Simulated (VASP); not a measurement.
# Driving VASP from ASE on ZnS, part 3 of 3

Do ASE scripts that read ZnS from different structure formats give one answer, and do several routes find one equilibrium volume? All runs use r2SCAN. Left out of this account: 1 further run (self-consistent run: a reference on another mesh). The start is a cell from a database of measured crystal structures.

VASP 6.6.1; r2SCAN; plane waves and PAW (Zn, S).

So far. Step 4 (Full relaxation (r2SCAN, through ASE)): It ends with forces that vanish by symmetry and a pressure of 0.00 GPa. Step 5 (Energy against volume, from ASE (r2SCAN)): The fitted volume lies +0.32 % from the relaxed one.

The database entry behind the starting cell differs from later determinations by our own check (about 0.1 % short), so it need not match the best structure at ambient conditions.

## Step 6: Relaxation driven by ASE (r2SCAN)

Here ASE drives the relaxation and calls VASP for forces and stress at each step.

The input, run.py:

```python
import numpy as np
from ase.calculators.vasp import Vasp
from ase import Atoms
from ase.optimize import BFGS
from ase.filters import FrechetCellFilter

atoms = Atoms(['Zn', 'S'],
              cell=[[0.0, 2.702, 2.702], [2.702, 0.0, 2.702], [2.702, 2.702, 0.0]],
              scaled_positions=[[0.25, 0.25, 0.25], [0.0, 0.0, 0.0]],
              pbc=True)

calc = Vasp(
    xc='r2scan',
    pp='PBE',
    prec='Accurate',
    encut=400,
    ediff=1e-06,
    nelm=100,
    ismear=-1,
    sigma=0.05,
    lreal=False,
    algo='Normal',
    lasph=True,
    nbands=15,
    lorbit=11,
    lwave=False,
    lcharg=False,
    kpar=2,
    isif=2,
    pp_version='64',
    setups={'Zn': '', 'S': ''},
    kpts=(8, 8, 8),
    gamma=True,
    txt='vasp.out',
)
atoms.calc = calc

BFGS(FrechetCellFilter(atoms)).run(fmax=0.02, steps=30)
print("cell (A, degrees):", np.round(atoms.cell.cellpar(), 4))
print("volume (A^3):", round(atoms.get_volume(), 4))
print("energy (eV):", round(atoms.get_potential_energy(), 6))
print("Fermi level (eV):", round(calc.get_fermi_level(), 4))
print("forces (eV/A):")
print(np.round(atoms.get_forces(), 4))
print("stress (GPa, Voigt, tension positive):", np.round(atoms.get_stress() * 160.21766, 3))
```

PAW data sets: Zn and S (PBE family, release 64).

Command:

```bash
$ export ASE_VASP_COMMAND="mpirun -np 2 vasp_std"
$ python run.py
```

The program printed:

```text
Step     Time          Energy          fmax
BFGS:    0 --:--:--      -18.860085        0.113544
BFGS:    1 --:--:--      -18.860372        0.091194
BFGS:    2 --:--:--      -18.860489        0.001791
cell (A, degrees): [ 3.8055  3.8055  3.8055 60.     60.     60.    ]
volume (A^3): 38.9689
energy (eV): -18.860489
Fermi level (eV): 2.9509
forces (eV/A):
[[ 0.  0.  0.]
 [-0. -0. -0.]]
stress (GPa, Voigt, tension positive): [-0.015 -0.015 -0.015 -0.     0.     0.   ]
```

Elapsed: 1.9 min, on 2 MPI ranks of AMD EPYC 7R43, shared host; peak memory 0.25 GiB; 3.8 min of CPU time.

ASE turned this into the INCAR:

```
ENCUT = 400.000000
SIGMA = 0.050000
EDIFF = 1.00e-06
ALGO = Normal
METAGGA = R2SCAN
PREC = Accurate
ISIF = 2
ISMEAR = -1
KPAR = 2
LORBIT = 11
NBANDS = 15
NELM = 100
LASPH = .TRUE.
LCHARG = .FALSE.
LWAVE = .FALSE.
LREAL = .FALSE.
```

ASE turned this into the KPOINTS:

```
KPOINTS created by Atomic Simulation Environment
0
Gamma
8 8 8
0 0 0
```

VASP's own log, vasp.out (the last of its runs):

```text
[... set-up lines as in an earlier step ...]
 entering main loop
       N       E                     dE             d eps       ncg     rms          rms(c)
DAV:   1     0.575196563177E+02    0.57520E+02   -0.75633E+03   870   0.122E+03
DAV:   2    -0.174802473231E+02   -0.75000E+02   -0.71260E+02   975   0.237E+02
DAV:   3    -0.218908433250E+02   -0.44106E+01   -0.43915E+01  1094   0.593E+01
DAV:   4    -0.219303044230E+02   -0.39461E-01   -0.39446E-01  1094   0.573E+00
DAV:   5    -0.219306996278E+02   -0.39520E-03   -0.39520E-03  1087   0.543E-01    0.725E+00
DAV:   6    -0.188747050996E+02    0.30560E+01   -0.15363E+00   975   0.397E+01    0.648E+00
DAV:   7    -0.188435954962E+02    0.31110E-01   -0.42936E-01  1052   0.111E+01    0.375E+00
DAV:   8    -0.188588410533E+02   -0.15246E-01   -0.32277E-02  1017   0.174E+00    0.118E+00
DAV:   9    -0.188603369260E+02   -0.14959E-02   -0.31184E-03  1088   0.132E+00    0.100E-01
DAV:  10    -0.188604438839E+02   -0.10696E-03   -0.84620E-04  1024   0.318E-01    0.707E-02
DAV:  11    -0.188604803223E+02   -0.36438E-04   -0.20770E-04  1158   0.392E-01    0.292E-02
DAV:  12    -0.188604836836E+02   -0.33613E-05   -0.64120E-05  1087   0.211E-01    0.101E-02
DAV:  13    -0.188604855034E+02   -0.18198E-05   -0.64585E-06  1115   0.554E-02    0.441E-03
DAV:  14    -0.188604885200E+02   -0.30166E-05   -0.15554E-06   672   0.973E-03    0.124E-03
DAV:  15    -0.188604889547E+02   -0.43468E-06   -0.48322E-08   491   0.271E-03
   1 F= -.18860489E+02 E0= -.18860489E+02  d E =-.329334E-10
```

OUTCAR, selected parts (step 6):

```text
   ENCUT  =  400.0 eV  29.40 Ry    5.42 a.u.   6.21  6.21  6.21*2*pi/ulx,y,z

   NELECT =      18.0000    total number of electrons

 E-fermi :   2.9509

 k-point     1 :       0.0000    0.0000    0.0000
  band No.  band energies     occupation
    ...
      5      -4.0348      2.00000
      6      -4.0348      2.00000
      7       1.9486      2.00000
      8       1.9487      2.00000
      9       1.9487      2.00000
     10       4.6799      0.00000
     11       8.8398      0.00000
     12       8.8400      0.00000
     13       8.8400      0.00000
     14      14.2663      0.00000
    ...

  Total        0.0035814      0.0035814      0.0035814     -0.0000000      0.0000000     -0.0000000
  in kB        0.1472464      0.1472464      0.1472464     -0.0000000      0.0000000     -0.0000000
  external PRESSURE =       0.1472464 kB  Pullay stress =       0.0000000 kB

 POSITION                                       TOTAL-FORCE (eV/Angst)
 -----------------------------------------------------------------------------------
      1.34545      1.34545      1.34545         0.000000      0.000000      0.000000
      0.00000      0.00000      0.00000        -0.000000     -0.000000     -0.000000
 -----------------------------------------------------------------------------------
    total drift:                               -0.000012     -0.000012     -0.000012

  FREE ENERGIE OF THE ION-ELECTRON SYSTEM (eV)
  ---------------------------------------------------
  free  energy   TOTEN  =       -18.8604889547 eV

  energy  without entropy=      -18.8604889547  energy(sigma->0) =      -18.86048895

[... 4 parts as in an earlier step ...]

[... 12 further parts left out ...]
```

This step gave:

| Item | Value |
| --- | --- |
| optimizer steps | 2 |
| volume after bfgs | 19.48 Å³/atom |

## Step 7: Self-consistent run (r2SCAN, through ASE), changed input

A single point gives energy, forces and stress at these settings. Some settings are moved from the usual, to see what they do.

run.py: that of step 6 with these lines changed.

```diff
@@ -3,4 +3,3 @@
 from ase import Atoms
-from ase.optimize import BFGS
-from ase.filters import FrechetCellFilter
+from ase.dft.bandgap import bandgap
 
@@ -32,3 +31,3 @@
     kpts=(8, 8, 8),
-    gamma=True,
+    gamma=False,
     txt='vasp.out',
@@ -37,5 +36,2 @@
 
-BFGS(FrechetCellFilter(atoms)).run(fmax=0.02, steps=30)
-print("cell (A, degrees):", np.round(atoms.cell.cellpar(), 4))
-print("volume (A^3):", round(atoms.get_volume(), 4))
 print("energy (eV):", round(atoms.get_potential_energy(), 6))
@@ -45 +41,3 @@
 print("stress (GPa, Voigt, tension positive):", np.round(atoms.get_stress() * 160.21766, 3))
+gap, p1, p2 = bandgap(calc, direct=False)
+print("gap on the mesh (eV):", round(gap, 4))
```

The program printed:

```text
energy (eV): -18.860234
Fermi level (eV): 2.8302
forces (eV/A):
[[-0. -0. -0.]
 [ 0.  0.  0.]]
stress (GPa, Voigt, tension positive): [ 0.925  0.925  0.925 -0.    -0.    -0.   ]
gap on the mesh (eV): 2.9852
```

The job ended after 71 s (2 MPI ranks; peak memory 0.27 GiB; 2.3 min of CPU time).

The INCAR that ASE wrote:

```
ENCUT = 400.000000
SIGMA = 0.050000
EDIFF = 1.00e-06
ALGO = Normal
METAGGA = R2SCAN
PREC = Accurate
ISIF = 2
ISMEAR = -1
KPAR = 2
LORBIT = 11
NBANDS = 15
NELM = 100
LASPH = .TRUE.
LCHARG = .FALSE.
LWAVE = .FALSE.
LREAL = .FALSE.
```

The KPOINTS that ASE wrote:

```
KPOINTS created by Atomic Simulation Environment
0
Monkhorst-Pack
8 8 8
0 0 0
```

vasp.out:

```text
[... set-up lines as in an earlier step ...]
 entering main loop
       N       E                     dE             d eps       ncg     rms          rms(c)
DAV:   1     0.578792805340E+02    0.57879E+02   -0.75341E+03  1808   0.119E+03
DAV:   2    -0.174990322605E+02   -0.75378E+02   -0.71217E+02  2052   0.239E+02
DAV:   3    -0.218950167223E+02   -0.43960E+01   -0.43778E+01  2227   0.586E+01
DAV:   4    -0.219350132434E+02   -0.39997E-01   -0.39988E-01  2213   0.586E+00
DAV:   5    -0.219354433095E+02   -0.43007E-03   -0.43005E-03  2297   0.564E-01    0.708E+00
DAV:   6    -0.188731075100E+02    0.30623E+01   -0.15296E+00  1969   0.396E+01    0.636E+00
DAV:   7    -0.188428022155E+02    0.30305E-01   -0.42869E-01  2234   0.110E+01    0.369E+00
DAV:   8    -0.188584081569E+02   -0.15606E-01   -0.31636E-02  2052   0.173E+00    0.118E+00
DAV:   9    -0.188600688757E+02   -0.16607E-02   -0.30143E-03  2347   0.128E+00    0.982E-02
DAV:  10    -0.188601870676E+02   -0.11819E-03   -0.83606E-04  2150   0.310E-01    0.708E-02
DAV:  11    -0.188602246472E+02   -0.37580E-04   -0.20490E-04  2416   0.377E-01    0.284E-02
DAV:  12    -0.188602277162E+02   -0.30690E-05   -0.60476E-05  2248   0.203E-01    0.941E-03
DAV:  13    -0.188602304869E+02   -0.27707E-05   -0.69164E-06  2354   0.594E-02    0.434E-03
DAV:  14    -0.188602332853E+02   -0.27984E-05   -0.17014E-06  1442   0.108E-02    0.130E-03
DAV:  15    -0.188602335556E+02   -0.27027E-06   -0.32637E-08   977   0.206E-03
   1 F= -.18860234E+02 E0= -.18860234E+02  d E =-.223542E-10
```

From OUTCAR (step 7):

```text
   k-points           NKPTS =     60   k-points in BZ     NKDIM =     60   number of bands    NBANDS=     15

   NELECT =      18.0000    total number of electrons

 E-fermi :   2.8302

 k-point     1 :       0.0625    0.0625    0.0625
  band No.  band energies     occupation
    ...
      5      -4.1181      2.00000
      6      -4.1181      2.00000
      7       1.4937      2.00000
      8       1.7913      2.00000
      9       1.7913      2.00000
     10       4.7765      0.00000
     11       8.6800      0.00000
     12       8.8053      0.00000
     13       8.8053      0.00000
     14      13.9195      0.00000
    ...

  Total       -0.2277762     -0.2277762     -0.2277762      0.0000000      0.0000000      0.0000000
  in kB       -9.2498128     -9.2498128     -9.2498128      0.0000000      0.0000000      0.0000000
  external PRESSURE =      -9.2498128 kB  Pullay stress =       0.0000000 kB

  FREE ENERGIE OF THE ION-ELECTRON SYSTEM (eV)
  ---------------------------------------------------
  free  energy   TOTEN  =       -18.8602335556 eV

  energy  without entropy=      -18.8602335556  energy(sigma->0) =      -18.86023356

[... 8 parts as in an earlier step ...]

[... 9 further parts left out ...]
```

Numbers from this step:

```yaml
scf_cycles: 15
irreducible_k_points: 60
fermi_energy: 2.830 eV
pressure: -0.9250 GPa
valence_top_at_k: 0.0625, 0.0625, 0.0625
conduction_bottom_at_k: 0.0625, 0.0625, 0.0625
least_direct_gap_at_k: 0.0625, 0.0625, 0.0625
gap_on_the_k_mesh: 2.985 eV
least_direct_gap_on_the_k_mesh: 2.985 eV
```

Against the sound run “Total energy, forces and stress (r2SCAN, through ASE)”, the energy at zero smearing moves by -0.1 meV an atom, the pressure by -0.00 GPa and the gap by +0.31 eV.

## Step 8: Side by side

| run | atoms | mesh | energy (eV/atom) | pressure (GPa) |
| --- | --- | --- | --- | --- |
| ASE, structure read from a POSCAR | 2 | 8×8×8 | -9.43004 | -0.922 |
| ASE, structure read from a CIF with its space group | 8 | 5×5×5 | -9.43060 | -1.000 |

## Step 9: Summary of results

```yaml
energy_ase_structure_read_from_a_poscar: -9.43004 eV/atom
energy_ase_structure_read_from_a_cif_with_its_space_group: -9.43060 eV/atom
volume_from_vasp_s_own_relaxation: 19.50 Å³/atom
volume_from_the_fit_of_the_ase_volume_loop: 19.56 Å³/atom
volume_from_bfgs_in_ase: 19.48 Å³/atom
```

What this shows: With the structure read from a CIF with its space group, ASE's run differs from the first script by -0.6 meV an atom, on the larger cell and its own mesh. The routes to the equilibrium volume agree within 0.39 %. VASP's relaxation keeps the plane waves of its start, while ASE starts VASP afresh at each cell, and a loop at fixed shape can't relax anything but the volume.

[Lines on the potential files, build, host, timing and source positions are cut from VASP's logs without a mark.]

[Logs are printed without paths, hosts, clocks, repeated set-up lines and the standing remarks that a program may print on its own settings, such as how far it seeks lower states.]

[Hosts, paths, dates, database ids (printed as entryN), source tags and the programs' standing remarks are cut or masked in the printed files.]

[A measured line is paired with the nearest computed mode of its activity, which favours agreement.]

[In band tables of VASP the shares of atoms and orbitals are scaled to a sum of 1 inside the atoms' spheres.]
